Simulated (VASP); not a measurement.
# TiRh (P4/mmm) in VASP: a series of runs

Runs on TiRh. Level: PBE. Tasks: single point.

Everything below comes from runs of VASP 6.6.1. Logs are shortened: lines on timing, memory, paths and dates and some standing lists are left out, and cuts for length are marked.

## (1) The crystal as given

It takes space group P4/mmm (No. 123, tetragonal). Conventional cell: a = 2.930 Å, b = 2.930 Å, c = 3.330 Å, α = 90.00°, β = 90.00°, γ = 90.00°. Around Rh (site symmetry 4/mmm) lie 8 Ti at 2.66 Å and 4 Rh at 2.93 Å. Around Ti (site symmetry 4/mmm) lie 8 Rh at 2.66 Å and 4 Ti at 2.93 Å.

## (2) Single point, PBE

The input, INCAR:

```
  ALGO = Normal
  EDIFF = 1E-6
  ENCUT = 520
  GGA = PE
  ISIF = 2
  ISMEAR = -1
  LASPH = T
  LCHARG = F
  LREAL = F
  LWAVE = F
  NBANDS = 35
  NELM = 100
  PREC = Accurate
  SIGMA = 0.1
```

The input, KPOINTS:

```
k-points
0
Gamma
  4 4 5
```

The input, POSCAR:

```
TiRh
1.0
    4.1436720000      0.0000000000      0.0000000000
    0.0000000000      4.1436720000      0.0000000000
    0.0000000000      0.0000000000      3.3304280000
Rh Ti
2 2
Direct
    0.0000000000      0.0000000000      0.0000000000
    0.5000000000      0.5000000000      0.0000000000
    0.0000000000      0.5000000000      0.5000000000
    0.5000000000      0.0000000000      0.5000000000
```

Potentials or basis: VASP PAW PBE potentials, release 64 (Rh_pv, Ti_sv).

The run is started by

```bash
$ cat potpaw_PBE.64/Rh_pv/POTCAR potpaw_PBE.64/Ti_sv/POTCAR > POTCAR
$ mpirun -np 1 vasp_std > vasp.out
```

OUTCAR:

```text
EDIFF = 1E-6
   ENCUT = 520
   GGA = PE
   ISIF = 2
   ISMEAR = -1
   LASPH = T
   LREAL = F
   NELM = 100
   PREC = Accurate

 ion  position               nearest neighbor table
   1  0.000  0.000  0.000-   3 2.66   4 2.66   3 2.66   4 2.66   3 2.66   3 2.66   4 2.66   4 2.66
                             2 2.93   2 2.93   2 2.93   2 2.93
   2  0.500  0.500  0.000-   3 2.66   4 2.66   3 2.66   4 2.66   4 2.66   4 2.66   3 2.66   3 2.66
                             1 2.93   1 2.93   1 2.93   1 2.93
   3  0.000  0.500  0.500-   1 2.66   2 2.66   1 2.66   2 2.66   1 2.66   1 2.66   2 2.66   2 2.66

   4  0.500  0.000  0.500-   1 2.66   2 2.66   1 2.66   2 2.66   2 2.66   2 2.66   1 2.66   1 2.66

  LATTYP: Found a simple tetragonal cell.
 ALAT       =     4.1436720000
 C/A-ratio  =     0.8037383268

  Lattice vectors:

 A1 = (   4.1436720000,   0.0000000000,   0.0000000000)
 A2 = (   0.0000000000,   4.1436720000,   0.0000000000)
 A3 = (   0.0000000000,   0.0000000000,   3.3304280000)

Analysis of symmetry for initial positions (statically):
=====================================================================
 Subroutine PRICEL returns following result:

  LATTYP: Found a simple tetragonal cell.
 ALAT       =     2.9300185702
 C/A-ratio  =     1.1366576423

  Lattice vectors:

 A1 = (   2.0718360000,  -2.0718360000,   0.0000000000)
 A2 = (   2.0718360000,   2.0718360000,   0.0000000000)
 A3 = (   0.0000000000,   0.0000000000,   3.3304280000)

   2 primitive cells build up your supercell.

 Routine SETGRP: Setting up the symmetry group for a
 simple tetragonal supercell.

 Subroutine GETGRP returns: Found 16 space group operations
 (whereof 16 operations were pure point group operations)
 out of a pool of 16 trial point group operations.

The static configuration has the point symmetry D_4h.

Analysis of symmetry for dynamics (positions and initial velocities):
=====================================================================
 Subroutine PRICEL returns following result:

  LATTYP: Found a simple tetragonal cell.
 ALAT       =     2.9300185702
 C/A-ratio  =     1.1366576423

  Lattice vectors:

 A1 = (   2.0718360000,  -2.0718360000,   0.0000000000)
 A2 = (   2.0718360000,   2.0718360000,   0.0000000000)
 A3 = (   0.0000000000,   0.0000000000,   3.3304280000)

   2 primitive cells build up your supercell.

 Routine SETGRP: Setting up the symmetry group for a
 simple tetragonal supercell.

 Subroutine GETGRP returns: Found 16 space group operations
 (whereof 16 operations were pure point group operations)
 out of a pool of 16 trial point group operations.

The dynamic configuration has the point symmetry D_4h.

 Subroutine INISYM returns: Found 16 space group operations
 (whereof 16 operations are pure point group operations),
 and found     2 'primitive' translations

----------------------------------------------------------------------------------------

                                     Primitive cell

  volume of cell :      28.5918

  direct lattice vectors                    reciprocal lattice vectors
     2.071836000 -2.071836000  0.000000000     0.241331843 -0.241331843  0.000000000
     2.071836000  2.071836000  0.000000000     0.241331843  0.241331843  0.000000000
     0.000000000  0.000000000  3.330428000     0.000000000  0.000000000  0.300261708

  length of vectors
     2.930018570  2.930018570  3.330428000     0.341294765  0.341294765  0.300261708

  position of ions in fractional coordinates (direct lattice)
     0.000000000  0.000000000  0.000000000
     0.500000000  0.500000000  0.500000000

  ion indices of the primitive-cell ions
   primitive index   ion index
                 1           1
                 2           3

----------------------------------------------------------------------------------------

 KPOINTS: k-points

Automatic generation of k-mesh.
 Grid dimensions read from file:
 generate k-points for:    4    4    5

 Generating k-lattice:

  Cartesian coordinates                     Fractional coordinates (reciprocal lattice)
     0.060332961  0.000000000  0.000000000     0.250000000  0.000000000  0.000000000
     0.000000000  0.060332961  0.000000000     0.000000000  0.250000000  0.000000000
     0.000000000  0.000000000  0.060052342     0.000000000  0.000000000  0.200000000

  Length of vectors
     0.060332961  0.060332961  0.060052342

  Shift w.r.t. Gamma in fractional coordinates (k-lattice)
     0.000000000  0.000000000  0.000000000

 Subroutine IBZKPT returns following result:
 ===========================================

 Found     18 irreducible k-points:

 Following reciprocal coordinates:
            Coordinates               Weight
  0.000000  0.000000  0.000000      1.000000
  0.250000  0.000000  0.000000      4.000000
  0.500000  0.000000  0.000000      2.000000
  0.250000  0.250000  0.000000      4.000000
  0.500000  0.250000  0.000000      4.000000
  0.500000  0.500000  0.000000      1.000000
[... 10 lines left out ...]
  0.500000  0.250000  0.400000      8.000000
  0.500000  0.500000  0.400000      2.000000
   k-points           NKPTS =     18   k-points in BZ     NKDIM =     18   number of bands    NBANDS=     35
   number of dos      NEDOS =    301   number of ions     NIONS =      4
   total plane-waves  NPLWV =  28672
   dimension x,y,z NGX =    32 NGY =   32 NGZ =   28
   dimension x,y,z NGXF=    64 NGYF=   64 NGZF=   56
   ions per type =               2   2
   NGX,Y,Z   is equivalent  to a cutoff of  12.84, 12.84, 13.98 a.u.
   NGXF,Y,Z  is equivalent  to a cutoff of  25.68, 25.68, 27.95 a.u.
 SYSTEM =  unknown system
   PREC   = accura    normal or accurate (medium, high low for compatibility)
   ISTART =      0    job   : 0-new  1-cont  2-samecut
   ICHARG =      2    charge: 1-file 2-atom 10-const
   ISPIN  =      1    spin polarized calculation?
   LNONCOLLINEAR =      F non collinear calculations
   LSORBIT =      F    spin-orbit coupling
   LASPH  =      T    aspherical Exc in radial PAW
   ENCUT  =  520.0 eV  38.22 Ry    6.18 a.u.   7.70  7.70  6.19*2*pi/ulx,y,z
   NELM   =    100;   NELMIN=  2; NELMDL= -5     # of ELM steps
   EDIFF  = 0.1E-05   stopping-criterion for ELM
   LREAL  =      F    real-space projection
   EDIFFG = 0.1E-04   stopping-criterion for IOM
   NSW    =      0    number of steps for IOM
   IBRION =     -1    ionic relax: 0-MD 1-quasi-New 2-CG
   NFREE  =      0    steps in history (QN), initial steepest desc. (CG)
   ISIF   =      2    stress and relaxation
   ISYM   =      2    0-nonsym 1-usesym 2-fastsym
   POTIM  = 0.5000    time-step for ionic-motion
   TEBEG  =    0.0;   TEEND  =   0.0 temperature during run
   PSTRESS=    0.0 pullay stress
   NELECT =      54.0000    total number of electrons
   NUPDOWN=      -1.0000    fix difference up-down
   EMIN   =  10.00;   EMAX   =-10.00  energy-range for DOS
   EFERMI =   0.00;   METHOD = LEGACY
   ISMEAR =    -1;   SIGMA  =   0.10  broadening in eV -4-tet -1-fermi 0-gaus
   EFERMI_NEDOS =   21; number of points for ismear=-14 and -15
   IALGO  =     38    algorithm
   IMIX   =      4    mixing-type and parameters
     AMIX     =   0.40;   BMIX     =  1.00
     AMIX_MAG =   1.60;   BMIX_MAG =  1.00
  volume/ion in A,a.u.               =      14.30        96.47
  Fermi-wavevector in a.u.,A,eV,Ry     =   1.606137  3.035158 35.098608  2.579675
  Thomas-Fermi vector in A             =   2.702372
   LORBIT       =      0    0 simple, 1 ext, 2 COOP (PROOUT), +10 PAW based schemes
   GGA     = PE    functional components
   LHFCALC =     F    Hartree Fock is set to
   AEXX    =    0.0000 exact exchange contribution
   IVDW    =     0    specifies the selected vdW correction
   LEPSILON=     F    determine dielectric tensor
   LRPA    =     F    only Hartree local field effects (RPA)
 non-spin polarized calculation
  energy-cutoff  :      520.00
  volume of cell :       57.18
 maximum number of plane-waves:      1557
 NGX is ok and might be reduce to    32
   NGX = 15   NGY = 15   NGZ = 13

 number of electron      54.0000011 magnetization

 Free energy of the ion-electron system (eV)
  ---------------------------------------------------
  ext. energy  EPLUGINS =         0.00000000
  ---------------------------------------------------
  free energy    TOTEN  =       -33.09489410 eV

  energy without entropy =      -32.94126186  energy(sigma->0) =      -33.01807798

 E-fermi :  11.3068     XC(G=0): -13.1177

 val. band max:       11.2651627023   @ k =   0.5000   0.5000   0.2000
 cond. band min:      11.3562165065   @ k =   0.0000   0.0000   0.4000
 fundamental gap:      0.0910538042
 Fermi energy:        11.3068000004

 k-point     1 :       0.0000    0.0000    0.0000
  band No.  band energies     occupation
      1     -46.0172      2.00000
      2     -45.9427      2.00000
      3     -35.5783      2.00000
      4     -35.5783      2.00000
      5     -35.4490      2.00000
      6     -35.4263      2.00000
[... 27 lines left out ...]
     34      14.1802      0.00000
     35      14.4014      0.00000

 k-point     2 :       0.2500    0.0000    0.0000
  band No.  band energies     occupation
      1     -46.0071      2.00000
      2     -45.9544      2.00000
      3     -35.5561      2.00000
      4     -35.5533      2.00000
      5     -35.4486      2.00000
      6     -35.4458      2.00000
[... 27 lines left out ...]
     34      13.5632      0.00000
     35      14.1922      0.00000

 k-point     3 :       0.5000    0.0000    0.0000
  band No.  band energies     occupation
      1     -45.9815      2.00000
      2     -45.9815      2.00000
      3     -35.5025      2.00000
      4     -35.5025      2.00000
      5     -35.4968      2.00000
      6     -35.4968      2.00000
[... 27 lines left out ...]
     34      12.5862      0.00001
     35      14.2601      0.00000
[... 495 lines left out ...]
 k-point    17 :       0.5000    0.2500    0.4000
  band No.  band energies     occupation
      1     -45.9737      2.00000
      2     -45.9737      2.00000
      3     -35.5649      2.00000
      4     -35.5649      2.00000
      5     -35.4678      2.00000
      6     -35.4678      2.00000
[... 27 lines left out ...]
     34      13.7562      0.00000
     35      14.4755      0.00000

 k-point    18 :       0.5000    0.5000    0.4000
  band No.  band energies     occupation
      1     -45.9732      2.00000
      2     -45.9732      2.00000
      3     -35.5928      2.00000
      4     -35.5928      2.00000
      5     -35.4706      2.00000
      6     -35.4706      2.00000
[... 27 lines left out ...]
     34      14.0075      0.00000
     35      14.2348      0.00000

------------------------ aborting loop because EDIFF is reached ----------------------------------------

  FORCE on cell =-STRESS in cart. coord.  units (eV):
  Direction    XX          YY          ZZ          XY          YZ          ZX
  --------------------------------------------------------------------------------------
  -------------------------------------------------------------------------------------
  Total        3.3631048      3.3631048      4.4094456      0.0000000     -0.0000000      0.0000000
  in kB       94.2280486     94.2280486    123.5446045      0.0000000     -0.0000000      0.0000000
  external PRESSURE =     104.0002339 kB  Pullay stress =       0.0000000 kB

 VOLUME and BASIS-vectors are now :
 -----------------------------------------------------------------------------
  energy-cutoff  :      520.00
  volume of cell :       57.18
      direct lattice vectors                 reciprocal lattice vectors
     4.143672000  0.000000000  0.000000000     0.241331843  0.000000000  0.000000000
     0.000000000  4.143672000  0.000000000     0.000000000  0.241331843  0.000000000
     0.000000000  0.000000000  3.330428000     0.000000000  0.000000000  0.300261708

 POSITION                                       TOTAL-FORCE (eV/Angst)
 -----------------------------------------------------------------------------------
      0.00000      0.00000      0.00000         0.000000      0.000000     -0.000000
      2.07184      2.07184      0.00000        -0.000000     -0.000000     -0.000000
      0.00000      2.07184      1.66521         0.000000      0.000000      0.000000
      2.07184      0.00000      1.66521         0.000000      0.000000     -0.000000
 -----------------------------------------------------------------------------------
    total drift:                                0.000000     -0.000000     -0.000000

  FREE ENERGIE OF THE ION-ELECTRON SYSTEM (eV)
  ---------------------------------------------------
  free  energy   TOTEN  =       -33.0948940998 eV

  energy  without entropy=      -32.9412618640  energy(sigma->0) =      -33.01807798
```

It took 43 s on 1 thread of Intel Xeon Platinum 8259CL at 2.50GHz (Skylake/Cascade Lake), shared host; peak memory 0.18 GiB.

What came out:

* Free energy: -33.0949 eV
* Pressure: 10.4 GPa
* Band gap on the k mesh: none (metal or under the smearing width)

Caveat: the k mesh is coarse (spacing up to 0.38 Å⁻¹), so the values aren't converged.

## (3) Single point, PBE

The input, INCAR:

```
SYSTEM = TiRh
PREC = Accurate
ENCUT = 520
EDIFF = 1E-6
ISMEAR = -1
SIGMA = 0.1
LREAL = .FALSE.
LASPH = .TRUE.
NELM = 80
ALGO = Normal
ISIF = 2
LWAVE = .FALSE.
LCHARG = .FALSE.
GGA = PE
NBANDS = 35
```

The input, KPOINTS:

```
Automatic mesh
0
G
  4 4 5
  0 0 0
```

POSCAR is that of step 2.

Potentials or basis: VASP PAW PBE potentials, release 64 (Rh_pv, Ti_sv).

The run is started by

```bash
$ cat potpaw_PBE.64/Rh_pv/POTCAR potpaw_PBE.64/Ti_sv/POTCAR > POTCAR
$ mpirun -np 1 vasp_std > vasp.out
```

OUTCAR:

```text
SYSTEM = TiRh
   PREC = Accurate
   ENCUT = 520
   EDIFF = 1E-6
   ISMEAR = -1
   LREAL = .FALSE.
   LASPH = .TRUE.
   NELM = 80
   ISIF = 2
   GGA = PE

 ion  position               nearest neighbor table
   1  0.000  0.000  0.000-   3 2.66   4 2.66   3 2.66   4 2.66   3 2.66   3 2.66   4 2.66   4 2.66
                             2 2.93   2 2.93   2 2.93   2 2.93
   2  0.500  0.500  0.000-   3 2.66   4 2.66   3 2.66   4 2.66   4 2.66   4 2.66   3 2.66   3 2.66
                             1 2.93   1 2.93   1 2.93   1 2.93
   3  0.000  0.500  0.500-   1 2.66   2 2.66   1 2.66   2 2.66   1 2.66   1 2.66   2 2.66   2 2.66

   4  0.500  0.000  0.500-   1 2.66   2 2.66   1 2.66   2 2.66   2 2.66   2 2.66   1 2.66   1 2.66

  LATTYP: Found a simple tetragonal cell.
 ALAT       =     4.1436720000
 C/A-ratio  =     0.8037383268

  Lattice vectors:

 A1 = (   4.1436720000,   0.0000000000,   0.0000000000)
 A2 = (   0.0000000000,   4.1436720000,   0.0000000000)
 A3 = (   0.0000000000,   0.0000000000,   3.3304280000)

Analysis of symmetry for initial positions (statically):
=====================================================================
[... 188 lines left out ...]
 E-fermi :  11.3068     XC(G=0): -13.1177

 val. band max:       11.2651627023   @ k =   0.5000   0.5000   0.2000
 cond. band min:      11.3562165065   @ k =   0.0000   0.0000   0.4000
 fundamental gap:      0.0910538042
 Fermi energy:        11.3068000004

 k-point     1 :       0.0000    0.0000    0.0000
  band No.  band energies     occupation
      1     -46.0172      2.00000
      2     -45.9427      2.00000
      3     -35.5783      2.00000
      4     -35.5783      2.00000
      5     -35.4490      2.00000
      6     -35.4263      2.00000
[... 673 lines left out ...]
     34      14.0075      0.00000
     35      14.2348      0.00000

------------------------ aborting loop because EDIFF is reached ----------------------------------------

  FORCE on cell =-STRESS in cart. coord.  units (eV):
  Direction    XX          YY          ZZ          XY          YZ          ZX
  --------------------------------------------------------------------------------------
  -------------------------------------------------------------------------------------
  Total        3.3631048      3.3631048      4.4094456      0.0000000     -0.0000000      0.0000000
  in kB       94.2280486     94.2280486    123.5446045      0.0000000     -0.0000000      0.0000000
  external PRESSURE =     104.0002339 kB  Pullay stress =       0.0000000 kB

 VOLUME and BASIS-vectors are now :
 -----------------------------------------------------------------------------
  energy-cutoff  :      520.00
  volume of cell :       57.18
      direct lattice vectors                 reciprocal lattice vectors
     4.143672000  0.000000000  0.000000000     0.241331843  0.000000000  0.000000000
     0.000000000  4.143672000  0.000000000     0.000000000  0.241331843  0.000000000
     0.000000000  0.000000000  3.330428000     0.000000000  0.000000000  0.300261708

 POSITION                                       TOTAL-FORCE (eV/Angst)
 -----------------------------------------------------------------------------------
      0.00000      0.00000      0.00000         0.000000      0.000000     -0.000000
      2.07184      2.07184      0.00000        -0.000000     -0.000000     -0.000000
      0.00000      2.07184      1.66521         0.000000      0.000000      0.000000
      2.07184      0.00000      1.66521         0.000000      0.000000     -0.000000
 -----------------------------------------------------------------------------------
    total drift:                                0.000000     -0.000000     -0.000000

  FREE ENERGIE OF THE ION-ELECTRON SYSTEM (eV)
  ---------------------------------------------------
  free  energy   TOTEN  =       -33.0948940998 eV

  energy  without entropy=      -32.9412618640  energy(sigma->0) =      -33.01807798
```

Wall time 55 s (1 thread of Intel Xeon Platinum 8259CL at 2.50GHz (Skylake/Cascade Lake), shared host); peak memory 0.18 GiB.

What came out:

| Item | Value |
| --- | --- |
| Free energy | -33.0949 eV |
| Pressure | 10.4 GPa |
| Band gap on the k mesh | none (metal or under the smearing width) |

Levels at points of the mesh, in eV from the Fermi level:
| k point | band 23 | band 24 | band 25 | band 26 | band 27 | band 28 | band 29 | band 30 |
| --- | --- | --- | --- | --- | --- | --- | --- | --- |
| (0.00, 0.00, 0.00) | -2.48 | -1.70 | -0.28 | 0.35 | 0.90 | 1.40 | 1.67 | 1.67 |
| (0.50, 0.00, 0.00) | -2.65 | -2.65 | -2.39 | -2.39 | 0.85 | 0.85 | 0.94 | 0.94 |
| (0.50, 0.50, 0.00) | -2.45 | -2.45 | -1.66 | -1.66 | -0.94 | -0.94 | -0.21 | -0.21 |

Caveat: the k mesh is coarse (spacing up to 0.38 Å⁻¹), so the values aren't converged.
